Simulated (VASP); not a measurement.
# CaGaSiH (P3m1) in VASP: single point with PBE0

Aim: the single point of CaGaSiH with PBE0.

Everything below comes from runs of VASP 6.6.1. Logs are shortened: lines on timing, memory, paths and dates and some standing lists are left out, and cuts for length are marked.

### Step 1. The cell of the first run

The structure is trigonal, space group P3m1 (No. 156). The conventional cell has a = 4.091 Å, b = 4.091 Å, c = 4.763 Å, α = 90.00°, β = 90.00°, γ = 120.00°. Ca (site symmetry 3m) has 3 H at 2.39 Å and 3 Si at 3.14 Å and 3 Ga at 3.17 Å within 3.2 Å. Within 2.3 Å of Ga (site symmetry 3m) lie 1 H at 1.75 Å. Si (site symmetry 3m) has 3 Ga at 2.43 Å and 3 Ca at 3.14 Å and 6 H at 3.32 to 3.38 Å within 3.4 Å. H (site symmetry 3m) has 1 Ga at 1.75 Å and 3 Ca at 2.39 Å within 2.4 Å.

### Step 2. Single point, PBE0

The input, POSCAR:

```
CaGaSiH
1.0
    4.0911000000      0.0000000000      0.0000000000
   -2.0455500000      3.5429965300      0.0000000000
    0.0000000000      0.0000000000      4.7628000000
Ca Ga Si H
1 1 1 1
Direct
    0.3333333300      0.6666666700      0.0000000000
    0.0000000000      0.0000000000      0.5568000000
    0.6666666700      0.3333333300      0.4337000000
    0.0000000000      0.0000000000      0.9250000000
```

The input, INCAR.step1:

```
SYSTEM = CaGaSiH
  PREC = Accurate
  ENCUT = 400
  EDIFF = 1E-5
  ISMEAR = 0
  SIGMA = 0.01
  LREAL = .FALSE.
  LASPH = .TRUE.
  NELM = 120
  ALGO = Normal
  ISIF = 2
  LWAVE = .TRUE.
  NBANDS = 22
  GGA = PE
  GGA_COMPAT = .FALSE.
```

The input, INCAR.step2:

```
SYSTEM = CaGaSiH
  PREC = Accurate
  ENCUT = 400
  EDIFF = 1E-6
  ISMEAR = 0
  SIGMA = 0.01
  LREAL = .FALSE.
  LASPH = .TRUE.
  NELM = 120
  ALGO = Normal
  ISIF = 2
  LWAVE = .FALSE.
  LCHARG = .TRUE.
  GGA = PE
  LHFCALC = .TRUE.
  AEXX = 0.25
  PRECFOCK = Normal
  LELF = .TRUE.
  LVHAR = .TRUE.
  NBANDS = 22
  ISTART = 1
  GGA_COMPAT = .FALSE.
```

The input, KPOINTS:

```
regular mesh
0
G
  3 3 2
  0 0 0
```

Potentials or basis: VASP PAW PBE potentials, release 64 (Ca_sv, Ga_d, Si, H).

Launch:

```console
cat potpaw_PBE.64/Ca_sv/POTCAR potpaw_PBE.64/Ga_d/POTCAR potpaw_PBE.64/Si/POTCAR potpaw_PBE.64/H/POTCAR > POTCAR
cp INCAR.step1 INCAR
mpirun -np 1 vasp_std > vasp.out
cp INCAR.step2 INCAR
mpirun -np 1 vasp_std > vasp.out
```

OUTCAR:

```text
SYSTEM = CaGaSiH
   PREC = Accurate
   ENCUT = 400
   EDIFF = 1E-6
   ISMEAR = 0
   LREAL = .FALSE.
   LASPH = .TRUE.
   NELM = 120
   ISIF = 2
   GGA = PE
   LHFCALC = .TRUE.
   AEXX = 0.25
   PRECFOCK = Normal
   ISTART = 1

 ion  position               nearest neighbor table
   1  0.333  0.667  0.000-   3 3.14   3 3.14   3 3.14
   2  0.000  0.000  0.557-   4 1.75   3 2.43   3 2.43   3 2.43
   3  0.667  0.333  0.434-   2 2.43   2 2.43   2 2.43   1 3.14   1 3.14   1 3.14
   4  0.000  0.000  0.925-   2 1.75

  LATTYP: Found a hexagonal cell.
 ALAT       =     4.0911000000
 C/A-ratio  =     1.1641856713

  Lattice vectors:

 A1 = (   4.0911000000,   0.0000000000,   0.0000000000)
 A2 = (  -2.0455500000,   3.5429965300,   0.0000000000)
 A3 = (   0.0000000000,   0.0000000000,   4.7628000000)

Analysis of symmetry for initial positions (statically):
=====================================================================
 Subroutine PRICEL returns:
 Original cell was already a primitive cell.

 Routine SETGRP: Setting up the symmetry group for a
 hexagonal supercell.

 Subroutine GETGRP returns: Found  6 space group operations
 (whereof  6 operations were pure point group operations)
 out of a pool of 24 trial point group operations.

The static configuration has the point symmetry C_3v.

Analysis of symmetry for dynamics (positions and initial velocities):
=====================================================================
 Subroutine PRICEL returns:
 Original cell was already a primitive cell.

 Routine SETGRP: Setting up the symmetry group for a
 hexagonal supercell.

 Subroutine GETGRP returns: Found  6 space group operations
 (whereof  6 operations were pure point group operations)
 out of a pool of 24 trial point group operations.

The dynamic configuration has the point symmetry C_3v.

 Subroutine INISYM returns: Found  6 space group operations
 (whereof  6 operations are pure point group operations),
 and found     1 'primitive' translations

----------------------------------------------------------------------------------------

                                     Primitive cell

  volume of cell :      69.0356

  direct lattice vectors                    reciprocal lattice vectors
     4.091100000  0.000000000  0.000000000     0.244433038  0.141123480  0.000000000
    -2.045550000  3.542996530  0.000000000     0.000000000  0.282246960  0.000000000
     0.000000000  0.000000000  4.762800000     0.000000000  0.000000000  0.209960527

  length of vectors
     4.091100000  4.091100001  4.762800000     0.282246960  0.282246960  0.209960527

  position of ions in fractional coordinates (direct lattice)
     0.333333330  0.666666670  0.000000000
     0.000000000  0.000000000  0.556800000
     0.666666670  0.333333330  0.433700000
     0.000000000  0.000000000  0.925000000

  ion indices of the primitive-cell ions
   primitive index   ion index
                 1           1
                 2           2
                 3           3
                 4           4

----------------------------------------------------------------------------------------

 KPOINTS: regular mesh

Automatic generation of k-mesh.
 Grid dimensions read from file:
 generate k-points for:    3    3    2

 Generating k-lattice:

  Cartesian coordinates                     Fractional coordinates (reciprocal lattice)
     0.081477679  0.047041160  0.000000000     0.333333333  0.000000000  0.000000000
     0.000000000  0.094082320  0.000000000     0.000000000  0.333333333  0.000000000
     0.000000000  0.000000000  0.104980264     0.000000000  0.000000000  0.500000000

  Length of vectors
     0.094082320  0.094082320  0.104980264

  Shift w.r.t. Gamma in fractional coordinates (k-lattice)
     0.000000000  0.000000000  0.000000000

 Subroutine IBZKPT returns following result:
 ===========================================

 Found      6 irreducible k-points:

 Following reciprocal coordinates:
            Coordinates               Weight
  0.000000  0.000000  0.000000      1.000000
  0.333333  0.000000  0.000000      6.000000
  0.333333  0.333333  0.000000      2.000000
  0.000000  0.000000  0.500000      1.000000
  0.333333  0.000000  0.500000      6.000000
  0.333333  0.333333  0.500000      2.000000
   k-points           NKPTS =      6   k-points in BZ     NKDIM =     18   number of bands    NBANDS=     22
   number of dos      NEDOS =    301   number of ions     NIONS =      4
   total plane-waves  NPLWV =  25088
   dimension x,y,z NGX =    28 NGY =   28 NGZ =   32
   dimension x,y,z NGXF=    56 NGYF=   56 NGZF=   64
   ions per type =               1   1   1   1
   NGX,Y,Z   is equivalent  to a cutoff of  11.38, 11.38, 11.17 a.u.
   NGXF,Y,Z  is equivalent  to a cutoff of  22.76, 22.76, 22.34 a.u.
 SYSTEM =  CaGaSiH
   PREC   = accura    normal or accurate (medium, high low for compatibility)
   ISTART =      1    job   : 0-new  1-cont  2-samecut
   ICHARG =      0    charge: 1-file 2-atom 10-const
   ISPIN  =      1    spin polarized calculation?
   LNONCOLLINEAR =      F non collinear calculations
   LSORBIT =      F    spin-orbit coupling
   LASPH  =      T    aspherical Exc in radial PAW
   ENCUT  =  400.0 eV  29.40 Ry    5.42 a.u.   6.67  6.67  7.77*2*pi/ulx,y,z
   NELM   =    120;   NELMIN=  2; NELMDL=  0     # of ELM steps
   EDIFF  = 0.1E-05   stopping-criterion for ELM
   LREAL  =      F    real-space projection
   EDIFFG = 0.1E-04   stopping-criterion for IOM
   NSW    =      0    number of steps for IOM
   IBRION =     -1    ionic relax: 0-MD 1-quasi-New 2-CG
   NFREE  =      0    steps in history (QN), initial steepest desc. (CG)
   ISIF   =      2    stress and relaxation
   ISYM   =      3    0-nonsym 1-usesym 2-fastsym
   POTIM  = 0.5000    time-step for ionic-motion
   TEBEG  =    0.0;   TEEND  =   0.0 temperature during run
   PSTRESS=    0.0 pullay stress
   NELECT =      28.0000    total number of electrons
   NUPDOWN=      -1.0000    fix difference up-down
   EMIN   =  10.00;   EMAX   =-10.00  energy-range for DOS
   EFERMI =   0.00;   METHOD = LEGACY
   ISMEAR =     0;   SIGMA  =   0.01  broadening in eV -4-tet -1-fermi 0-gaus
   EFERMI_NEDOS =   21; number of points for ismear=-14 and -15
   IALGO  =     38    algorithm
   IMIX   =      1    mixing-type and parameters
     AMIX     =   0.40;   BMIX     =  1.00
     AMIX_MAG =   1.60;   BMIX_MAG =  1.00
  volume/ion in A,a.u.               =      17.26       116.47
  Fermi-wavevector in a.u.,A,eV,Ry     =   1.211815  2.289999 19.980107  1.468496
  Thomas-Fermi vector in A             =   2.347319
   LORBIT       =      0    0 simple, 1 ext, 2 COOP (PROOUT), +10 PAW based schemes
   GGA     = PE    functional components
   LHFCALC =     T    Hartree Fock is set to
   PRECFOCK=normal    Normal, Fast or Accurate (Low or Medium for compatibility)
   ENCUT4O =  -1.0   cutoff for four orbital integrals eV
   NKREDX  =     1    reduce k-point grid by
   NKREDY  =     1    reduce k-point grid by
   NKREDZ  =     1    reduce k-point grid by
   AEXX    =    0.2500 exact exchange contribution
   HFSCREEN=    0.0000 screening length (either q_TF or 0.3 A-1)
   HFSCREENC=   0.0000 screening length for correlation (either q_TF or 0.3 A-1)
   ENCUTFOCK=  -1.0 apply spherical cutoff to Coloumb kernel
   IVDW    =     0    specifies the selected vdW correction
   LEPSILON=     F    determine dielectric tensor
   LRPA    =     F    only Hartree local field effects (RPA)
 non-spin polarized calculation
 Gauss-broadening in eV      SIGMA  =   0.01
  energy-cutoff  :      400.00
  volume of cell :       69.04
 maximum number of plane-waves:      1287
 NGX is ok and might be reduce to    28
  NGX = 24; NGY = 24; NGZ = 24

 number of electron      28.0000021 magnetization

 Free energy of the ion-electron system (eV)
  ---------------------------------------------------
  ext. energy  EPLUGINS =         0.00000000
  ---------------------------------------------------
  free energy    TOTEN  =       -17.75463690 eV

  energy without entropy =      -17.75463690  energy(sigma->0) =      -17.75463690

 E-fermi :   4.3740     XC(G=0):  -7.7248

 val. band max:        4.2831178227   @ k =   0.0000   0.0000   0.5000
 cond. band min:       6.0483580354   @ k =   0.3333   0.3333   0.0000
 fundamental gap:      1.7652402127
 Fermi energy:         4.3739750405

 k-point     1 :       0.0000    0.0000    0.0000
  band No.  band energies     occupation
      1     -40.5625      2.00000
      2     -20.1712      2.00000
      3     -20.0442      2.00000
      4     -20.0442      2.00000
      5     -13.4616      2.00000
      6     -13.3720      2.00000
      7     -13.3720      2.00000
      8     -13.3332      2.00000
      9     -13.3332      2.00000
     10      -7.5896      2.00000
     11      -1.0501      2.00000
     12       1.7467      2.00000
     13       3.4204      2.00000
     14       3.4204      2.00000
     15       6.8157      0.00000
     16       8.6494      0.00000
     17       8.6494      0.00000
     18       9.5888      0.00000
     19       9.5888      0.00000
     20       9.7494      0.00000
     21       9.8281      0.00000
     22       9.8281      0.00000

 k-point     2 :       0.3333    0.0000    0.0000
  band No.  band energies     occupation
      1     -40.5575      2.00000
      2     -20.1580      2.00000
      3     -20.1235      2.00000
      4     -20.0601      2.00000
      5     -13.4471      2.00000
      6     -13.3812      2.00000
      7     -13.3653      2.00000
      8     -13.3382      2.00000
      9     -13.3208      2.00000
     10      -6.2375      2.00000
     11      -2.3778      2.00000
     12       0.6045      2.00000
     13       2.3251      2.00000
     14       2.6576      2.00000
     15       6.2010      0.00000
     16       7.6288      0.00000
     17       8.3062      0.00000
     18       8.6842      0.00000
     19      10.0077      0.00000
     20      10.8445      0.00000
     21      11.8781      0.00000
     22      12.3655      0.00000

 k-point     3 :       0.3333    0.3333    0.0000
  band No.  band energies     occupation
      1     -40.5550      2.00000
      2     -20.1512      2.00000
      3     -20.1243      2.00000
      4     -20.1061      2.00000
      5     -13.4370      2.00000
      6     -13.3857      2.00000
      7     -13.3643      2.00000
      8     -13.3338      2.00000
      9     -13.3234      2.00000
     10      -4.3483      2.00000
     11      -4.0678      2.00000
     12      -0.4224      2.00000
     13       0.9315      2.00000
     14       3.2985      2.00000
     15       6.0484      0.00000
     16       7.9140      0.00000
     17       9.3079      0.00000
     18      10.1678      0.00000
     19      10.7191      0.00000
     20      10.9351      0.00000
     21      11.5957      0.00000
     22      12.1481      0.00000

 k-point     4 :       0.0000    0.0000    0.5000
  band No.  band energies     occupation
      1     -40.5622      2.00000
      2     -20.1916      2.00000
      3     -20.0434      2.00000
      4     -20.0434      2.00000
      5     -13.4521      2.00000
      6     -13.3726      2.00000
      7     -13.3726      2.00000
      8     -13.3336      2.00000
      9     -13.3335      2.00000
     10      -6.9083      2.00000
     11      -3.4424      2.00000
     12       3.9762      2.00000
     13       3.9762      2.00000
     14       4.2831      2.00000
     15       7.1642      0.00000
     16       7.1642      0.00000
     17       7.4065      0.00000
     18       8.2742      0.00000
     19       8.2742      0.00000
     20       8.8866      0.00000
     21      12.9838      0.00000
     22      12.9864      0.00000

 k-point     5 :       0.3333    0.0000    0.5000
  band No.  band energies     occupation
      1     -40.5570      2.00000
      2     -20.1748      2.00000
      3     -20.1208      2.00000
      4     -20.0584      2.00000
      5     -13.4377      2.00000
      6     -13.3827      2.00000
      7     -13.3645      2.00000
      8     -13.3389      2.00000
      9     -13.3208      2.00000
     10      -5.7541      2.00000
     11      -2.6910      2.00000
     12      -0.7181      2.00000
     13       2.2187      2.00000
     14       2.3471      2.00000
     15       6.9244      0.00000
     16       8.5702      0.00000
     17       9.0585      0.00000
     18       9.9929      0.00000
     19      10.3800      0.00000
     20      10.7919      0.00000
     21      11.6794      0.00000
     22      11.8354      0.00000

 k-point     6 :       0.3333    0.3333    0.5000
  band No.  band energies     occupation
      1     -40.5544      2.00000
      2     -20.1669      2.00000
      3     -20.1208      2.00000
      4     -20.1055      2.00000
      5     -13.4274      2.00000
      6     -13.3837      2.00000
      7     -13.3680      2.00000
      8     -13.3328      2.00000
      9     -13.3227      2.00000
     10      -3.9672      2.00000
     11      -3.8302      2.00000
     12      -1.0845      2.00000
     13       0.1733      2.00000
     14       2.0821      2.00000
     15       7.1504      0.00000
     16       9.7086      0.00000
     17       9.7666      0.00000
     18      10.0968      0.00000
     19      10.5158      0.00000
     20      10.7070      0.00000
     21      11.8454      0.00000
     22      12.2450      0.00000

------------------------ aborting loop because EDIFF is reached ----------------------------------------

  FORCE on cell =-STRESS in cart. coord.  units (eV):
  Direction    XX          YY          ZZ          XY          YZ          ZX
  --------------------------------------------------------------------------------------
  -------------------------------------------------------------------------------------
  Total       -0.5260450     -0.5260450     -0.0039375      0.0000000      0.0000000     -0.0000000
  in kB      -12.2084428    -12.2084428     -0.0913812      0.0000000      0.0000000     -0.0000000
  external PRESSURE =      -8.1694223 kB  Pullay stress =       0.0000000 kB

 VOLUME and BASIS-vectors are now :
 -----------------------------------------------------------------------------
  energy-cutoff  :      400.00
  volume of cell :       69.04
      direct lattice vectors                 reciprocal lattice vectors
     4.091100000  0.000000000  0.000000000     0.244433038  0.141123480  0.000000000
    -2.045550000  3.542996530  0.000000000     0.000000000  0.282246960  0.000000000
     0.000000000  0.000000000  4.762800000     0.000000000  0.000000000  0.209960527

 POSITION                                       TOTAL-FORCE (eV/Angst)
 -----------------------------------------------------------------------------------
     -0.00000      2.36200      0.00000         0.000000      0.000000      0.025204
      0.00000      0.00000      2.65193         0.000000     -0.000000     -0.044525
      2.04555      1.18100      2.06563        -0.000000      0.000000      0.096463
      0.00000      0.00000      4.40559        -0.000000      0.000000     -0.077142
 -----------------------------------------------------------------------------------
    total drift:                               -0.000027      0.000014     -0.000926

  FREE ENERGIE OF THE ION-ELECTRON SYSTEM (eV)
  ---------------------------------------------------
  free  energy   TOTEN  =       -17.7546369020 eV

  energy  without entropy=      -17.7546369020  energy(sigma->0) =      -17.75463690
```

Run time: 4.8 min. Hardware: 1 thread of Intel Xeon 8481C, shared host; peak memory 0.17 GiB.

What came out:

```
Free energy            : -17.7546 eV
Pressure               : -0.8 GPa
Largest force          : 0.096 eV/Å
Band gap on the k mesh : 1.77 eV (least direct gap 2.75 eV)
```

Forces on the atoms (eV/Å):
```
Ca   0.000  0.000  0.025
Ga   0.000  0.000 -0.045
Si   0.000  0.000  0.096
H    0.000  0.000 -0.077
```

Stress tensor (GPa, compression positive):
```
-1.22  0.00  0.00
 0.00 -1.22  0.00
 0.00  0.00 -0.01
```

Caveat: the k points lie up to 0.66 Å⁻¹ apart; the PAW data sets were made with another functional, which shifts forces and pressure a little. A k mesh can miss the band edges.
